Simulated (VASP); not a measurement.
The system is BiRh2.

```xyz
3
Lattice="0.0000 2.9982 2.9982 2.9982 0.0000 2.9982 2.9982 2.9982 0.0000" Properties=species:S:1:pos:R:3 pbc="T T T"
Bi    0.0000    0.0000    0.0000
Rh    1.4991    1.4991    1.4991
Rh    4.4973    4.4973    4.4973
```

The cell isn't the ideal one: Ir -> Rh, P -> Bi on all its sites, in the parent's cell.

* Program: VASP 6.6.1
* Task: relaxation of cell and atoms
* Functional: PBE
* Potentials or basis: VASP PAW PBE potentials, release 64 (Bi_d, Rh_pv)
* Cutoff: 600 eV
* k mesh: 6 × 6 × 6
* Occupations: gaussian, width 0.1 eV
* Spin: no spin polarisation

At the start: pressure 18.7 GPa; volume 17.97 Å³/atom.

Question: How do energy, volume and symmetry change on relaxing?

Answer: Over 4 steps the energy falls by 105.5 meV/atom and the volume is 20.00 Å³/atom (+11.3 %); space group Fm-3m (No. 225, to 0.05 Å).

Step by step:
| step | energy change (eV) | largest force (eV/Å) | pressure (GPa) | volume (Å³) |
| --- | --- | --- | --- | --- |
| 1 | 0.0000 | 0.0000 | 18.72 | 53.90 |
| 2 | 0.3681 | 0.0000 | -14.97 | 72.00 |
| 3 | -0.3158 | 0.0000 | -0.76 | 60.29 |
| 4 | -0.3166 | 0.0000 | -0.13 | 60.01 |

Final structure:
```
Bi Rh
1.0
     0.00000    3.10733    3.10733
     3.10733    0.00000    3.10733
     3.10733    3.10733    0.00000
Bi Rh
1 2
Cartesian
  0.0000 0.0000 0.0000
  1.5537 1.5537 1.5537
  4.6610 4.6610 4.6610
```

Cost: the PBE cell relaxation behind this (3 atoms in its input) took 2.7 min (wall time) on one MPI rank of Intel Xeon Platinum 8259CL (Skylake/Cascade Lake). Command: `mpirun -np 1 vasp_std > vasp.out`. The host was shared, so the time is rough.
